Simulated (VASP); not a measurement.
# FeP2 (Pnnm) in VASP: equation of state

Aim: energy against volume of FeP2 in PBEsol, for its equilibrium volume and stiffness.

Program: VASP 6.6.1. These are calculated values, not measurements. Logs are shortened: lines on timing, memory, paths and dates and some standing lists are left out, and cuts for length are marked.

### Step 1. Starting point

The structure is orthorhombic, space group Pnnm (No. 58). Conventional cell: a = 4.918 Å, b = 5.627 Å, c = 2.715 Å, α = 90.00°, β = 90.00°, γ = 90.00°. Around Fe (site symmetry 2/m) lie 6 P at 2.24 Å. Around P (site symmetry m) lie 1 P at 2.23 Å and 3 Fe at 2.24 Å.

The cell comes from a database or a generator and needn't be the stable form of this composition.

### Step 2. Equation of state, PBEsol, collinear spin, ferromagnetic start, 11.77 Å³/atom (volume scaled by 0.94)

Input file INCAR:

```
SYSTEM = FeP2
ALGO     = Normal         ! electronic algorithm
EDIFF    = 1E-7           ! SCF threshold, eV
ENCUT    = 520            ! plane-wave cutoff, eV
GGA      = PS             ! functional
ISIF     = 2              ! what is computed and relaxed
ISMEAR   = -1             ! smearing method
ISPIN    = 2              ! spin polarisation
KPAR     = 2            
LASPH    = .TRUE.         ! aspherical terms in the spheres
LCHARG   = .FALSE.        ! write CHGCAR
LMAXMIX  = 4              ! l up to which the mixer works
LORBIT   = 11             ! projections on sites
LREAL    = .FALSE.        ! projectors in reciprocal space
LWAVE    = .FALSE.        ! write WAVECAR
MAGMOM   = 3 3 0 0 0 0    ! initial moments
NBANDS   = 31             ! bands
NELM     = 100            ! most SCF steps
PREC     = Accurate       ! precision mode
SIGMA    = 0.05           ! smearing width, eV
```

Input file KPOINTS:

```
k-points
0
G
  6 5 10
  0 0 0
```

Input file POSCAR:

```
FeP2
1.0
    4.8178236455      0.0000000000      0.0000000000
    0.0000000000      5.5121606466      0.0000000000
    0.0000000000      0.0000000000      2.6599341084
Fe P
2 4
Direct
    0.0000000000      0.0000000000      0.0000000000
    0.5000000000      0.5000000000      0.5000000000
    0.8290004600      0.6305996500      0.0000000000
    0.1709995400      0.3694003500      0.0000000000
    0.6709995400      0.1305996500      0.5000000000
    0.3290004600      0.8694003500      0.5000000000
```

Potentials or basis: VASP PAW PBE potentials, release 64 (Fe, P).

On the command line:

```bash
$ cat potpaw_PBE.64/Fe/POTCAR potpaw_PBE.64/P/POTCAR > POTCAR
$ mpirun -np 2 vasp_std > vasp.out
```

OUTCAR:

```text
SYSTEM = FeP2
   EDIFF = 1E-7
   ENCUT = 520
   GGA = PS
   ISIF = 2
   ISMEAR = -1
   ISPIN = 2
   LASPH = .TRUE.
   LORBIT = 11
   LREAL = .FALSE.
   NELM = 100
   PREC = Accurate

 Found     72 irreducible k-points:

 Following reciprocal coordinates:
            Coordinates               Weight
  0.000000  0.000000  0.000000      1.000000
  0.166667  0.000000  0.000000      2.000000
  0.333333  0.000000  0.000000      2.000000
  0.500000  0.000000  0.000000      1.000000
  0.000000  0.200000  0.000000      2.000000
  0.166667  0.200000  0.000000      4.000000
   k-points           NKPTS =     72   k-points in BZ     NKDIM =     72   number of bands    NBANDS=     31
   number of dos      NEDOS =    301   number of ions     NIONS =      6
   total plane-waves  NPLWV =  30240
   dimension x,y,z NGX =    36 NGY =   42 NGZ =   20
   dimension x,y,z NGXF=    72 NGYF=   84 NGZF=   40
   ions per type =               2   4
   NGX,Y,Z   is equivalent  to a cutoff of  12.42, 12.67, 12.50 a.u.
   NGXF,Y,Z  is equivalent  to a cutoff of  24.84, 25.33, 25.00 a.u.
 SYSTEM =  FeP2
   PREC   = accura    normal or accurate (medium, high low for compatibility)
   ISTART =      0    job   : 0-new  1-cont  2-samecut
   ICHARG =      2    charge: 1-file 2-atom 10-const
   ISPIN  =      2    spin polarized calculation?
   LNONCOLLINEAR =      F non collinear calculations
   LSORBIT =      F    spin-orbit coupling
   LASPH  =      T    aspherical Exc in radial PAW
   ENCUT  =  520.0 eV  38.22 Ry    6.18 a.u.   8.96 10.25  4.95*2*pi/ulx,y,z
   NELM   =    100;   NELMIN=  2; NELMDL= -5     # of ELM steps
   EDIFF  = 0.1E-06   stopping-criterion for ELM
   LREAL  =      F    real-space projection
   EDIFFG = 0.1E-05   stopping-criterion for IOM
   NSW    =      0    number of steps for IOM
   IBRION =     -1    ionic relax: 0-MD 1-quasi-New 2-CG
   NFREE  =      0    steps in history (QN), initial steepest desc. (CG)
   ISIF   =      2    stress and relaxation
   ISYM   =      2    0-nonsym 1-usesym 2-fastsym
   POTIM  = 0.5000    time-step for ionic-motion
   TEBEG  =    0.0;   TEEND  =   0.0 temperature during run
   PSTRESS=    0.0 pullay stress
   NELECT =      36.0000    total number of electrons
   NUPDOWN=      -1.0000    fix difference up-down
   EMIN   =  10.00;   EMAX   =-10.00  energy-range for DOS
   EFERMI =   0.00;   METHOD = LEGACY
   ISMEAR =    -1;   SIGMA  =   0.05  broadening in eV -4-tet -1-fermi 0-gaus
   EFERMI_NEDOS =   21; number of points for ismear=-14 and -15
   IALGO  =     38    algorithm
   IMIX   =      4    mixing-type and parameters
     AMIX     =   0.40;   BMIX     =  1.00
     AMIX_MAG =   1.60;   BMIX_MAG =  1.00
  volume/ion in A,a.u.               =      11.77        79.45
  Fermi-wavevector in a.u.,A,eV,Ry     =   1.307659  2.471117 23.265576  1.709972
  Thomas-Fermi vector in A             =   2.438378
   LORBIT       =     11    0 simple, 1 ext, 2 COOP (PROOUT), +10 PAW based schemes
   GGA     = PS    functional components
   LHFCALC =     F    Hartree Fock is set to
   AEXX    =    0.0000 exact exchange contribution
   IVDW    =     0    specifies the selected vdW correction
   LEPSILON=     F    determine dielectric tensor
   LRPA    =     F    only Hartree local field effects (RPA)
 spin polarized calculation
  energy-cutoff  :      520.00
  volume of cell :       70.64
 maximum number of plane-waves:      1928
 NGX is ok and might be reduce to    36
   NGX = 17   NGY = 21   NGZ =  9

 number of electron      36.0000016 magnetization       0.0000936

 number of electron      36.0000016 magnetization      -0.0000143

 Free energy of the ion-electron system (eV)
  ---------------------------------------------------
  ext. energy  EPLUGINS =         0.00000000
  ---------------------------------------------------
  free energy    TOTEN  =       -44.87464433 eV

  energy without entropy =      -44.87404956  energy(sigma->0) =      -44.87434694

 E-fermi :   9.5920     XC(G=0): -12.5415

 val. band max:        9.3292820047   @ k =   0.0000   0.4000   0.2000
 cond. band min:       9.7496882963   @ k =   0.0000   0.0000   0.3000
 fundamental gap:      0.4204062916
 Fermi energy:         9.5920270941

 spin component 1

 k-point     1 :       0.0000    0.0000    0.0000
  band No.  band energies     occupation
      1      -5.9722      1.00000
      2      -3.0090      1.00000
      3      -1.2858      1.00000
      4      -0.5393      1.00000
      5       2.3373      1.00000
      6       3.4734      1.00000
[... 22 lines left out ...]
     29      19.3501      0.00000
     30      20.0501      0.00000

 k-point     2 :       0.1667    0.0000    0.0000
  band No.  band energies     occupation
      1      -5.8113      1.00000
      2      -3.1560      1.00000
      3      -1.2315      1.00000
      4      -0.9679      1.00000
      5       2.7963      1.00000
      6       3.4297      1.00000
[... 39 lines left out ...]

 k-point     6 :       0.1667    0.2000    0.0000
  band No.  band energies     occupation
      1      -5.6403      1.00000
      2      -3.5592      1.00000
      3      -1.4077      1.00000
      4      -0.6027      1.00000
      5       2.4271      1.00000
      6       3.5518      1.00000
[... 22 lines left out ...]
     29      18.3476      0.00000
     30      19.1862      0.00000

 [... further k-points ...]

 spin component 2

 k-point     1 :       0.0000    0.0000    0.0000
  band No.  band energies     occupation
      1      -5.9722      1.00000
      2      -3.0090      1.00000
      3      -1.2858      1.00000
      4      -0.5393      1.00000
      5       2.3373      1.00000
      6       3.4734      1.00000
[... 22 lines left out ...]
     29      19.3501      0.00000
     30      20.0501      0.00000

 k-point     2 :       0.1667    0.0000    0.0000
  band No.  band energies     occupation
      1      -5.8113      1.00000
      2      -3.1560      1.00000
      3      -1.2315      1.00000
      4      -0.9679      1.00000
      5       2.7963      1.00000
      6       3.4297      1.00000
[... 22 lines left out ...]
     29      18.6584      0.00000
     30      19.3779      0.00000

 k-point     3 :       0.3333    0.0000    0.0000
  band No.  band energies     occupation
      1      -5.3408      1.00000
      2      -3.7570      1.00000
      3      -1.2417      1.00000
      4      -1.1298      1.00000
      5       2.2211      1.00000
      6       2.3841      1.00000
[... 22 lines left out ...]
     29      17.5946      0.00000
     30      18.4859      0.00000

 k-point     4 :       0.5000    0.0000    0.0000
  band No.  band energies     occupation
      1      -4.6082      1.00000
      2      -4.6082      1.00000
      3      -1.1443      1.00000
      4      -1.1443      1.00000
      5       1.9443      1.00000
      6       1.9443      1.00000
[... 22 lines left out ...]
     29      17.9661      0.00000
     30      17.9661      0.00000

 k-point     5 :       0.0000    0.2000    0.0000
  band No.  band energies     occupation
      1      -5.7985      1.00000
      2      -3.5752      1.00000
      3      -0.8806      1.00000
      4      -0.4721      1.00000
      5       2.2537      1.00000
      6       3.7335      1.00000
[... 22 lines left out ...]
     29      18.8151      0.00000
     30      19.6468      0.00000

 k-point     6 :       0.1667    0.2000    0.0000
  band No.  band energies     occupation
      1      -5.6403      1.00000
      2      -3.5592      1.00000
      3      -1.4078      1.00000
      4      -0.6027      1.00000
      5       2.4271      1.00000
      6       3.5518      1.00000
[... 22 lines left out ...]
     29      18.3476      0.00000
     30      19.1862      0.00000

 [... further k-points ...]

 [bands above 30 left out]

------------------------ aborting loop because EDIFF is reached ----------------------------------------

  FORCE on cell =-STRESS in cart. coord.  units (eV):
  Direction    XX          YY          ZZ          XY          YZ          ZX
  --------------------------------------------------------------------------------------
  -------------------------------------------------------------------------------------
  Total        6.3396444      4.2942478      3.3540757      0.0000000      0.0000000      0.0000000
  in kB      143.7910431     97.3988982     76.0746216      0.0000000      0.0000000      0.0000000
  external PRESSURE =     105.7548543 kB  Pullay stress =       0.0000000 kB

 VOLUME and BASIS-vectors are now :
 -----------------------------------------------------------------------------
  energy-cutoff  :      520.00
  volume of cell :       70.64
      direct lattice vectors                 reciprocal lattice vectors
     4.817823645  0.000000000  0.000000000     0.207562600  0.000000000  0.000000000
     0.000000000  5.512160647  0.000000000     0.000000000  0.181417064  0.000000000
     0.000000000  0.000000000  2.659934108     0.000000000  0.000000000  0.375949162

 POSITION                                       TOTAL-FORCE (eV/Angst)
 -----------------------------------------------------------------------------------
      0.00000      0.00000      0.00000        -0.000000     -0.000000      0.000000
      2.40891      2.75608      1.32997        -0.000000     -0.000000      0.000000
      3.99398      3.47597      0.00000         0.038456      0.409330      0.000000
      0.82385      2.03619      0.00000        -0.038456     -0.409330     -0.000000
      3.23276      0.71989      1.32997        -0.038456      0.409330     -0.000000
      1.58507      4.79227      1.32997         0.038456     -0.409330      0.000000
 -----------------------------------------------------------------------------------
    total drift:                                0.000000      0.000000      0.000000

  FREE ENERGIE OF THE ION-ELECTRON SYSTEM (eV)
  ---------------------------------------------------
  free  energy   TOTEN  =       -44.8746443267 eV

  energy  without entropy=      -44.8740495607  energy(sigma->0) =      -44.87434694

 total charge

# of ion       s       p       d       tot
------------------------------------------
    1        0.522   0.844   6.672   8.037
    2        0.522   0.844   6.672   8.037
    3        1.046   1.434   0.000   2.481
    4        1.046   1.434   0.000   2.481
    5        1.046   1.434   0.000   2.481
    6        1.046   1.434   0.000   2.481
--------------------------------------------------
tot          5.228   7.425  13.343  25.997

 magnetization (x)

# of ion       s       p       d       tot
------------------------------------------
    1        0.000   0.000   0.000   0.000
    2        0.000   0.000   0.000   0.000
    3       -0.000  -0.000   0.000  -0.000
    4       -0.000  -0.000   0.000  -0.000
    5       -0.000  -0.000   0.000  -0.000
    6       -0.000  -0.000   0.000  -0.000
--------------------------------------------------
tot         -0.000  -0.000   0.000   0.000
```

Wall time 73 s (2 MPI ranks of Intel Xeon Platinum 8559C (Emerald Rapids), shared host); peak memory 0.34 GiB.

Results:

| Property | Result |
| --- | --- |
| Free energy | -44.8746 eV |
| Pressure | 10.6 GPa |
| Largest force | 0.411 eV/Å |
| Band gap on the k mesh | 0.42 eV, indirect (least direct gap 0.74 eV) |
| Net moment | 0.00 μB per cell |
| Valence electrons inside the program's atomic spheres | Fe 8.04; P 2.48 |

Caveat: the starting moments collapsed, and a magnetic state may lie lower; the PAW data sets were made with another functional, which shifts forces and pressure a little; an odd mesh through Γ misses points on the zone boundary, where band edges often lie.

(Continued in part 2 of 2.)
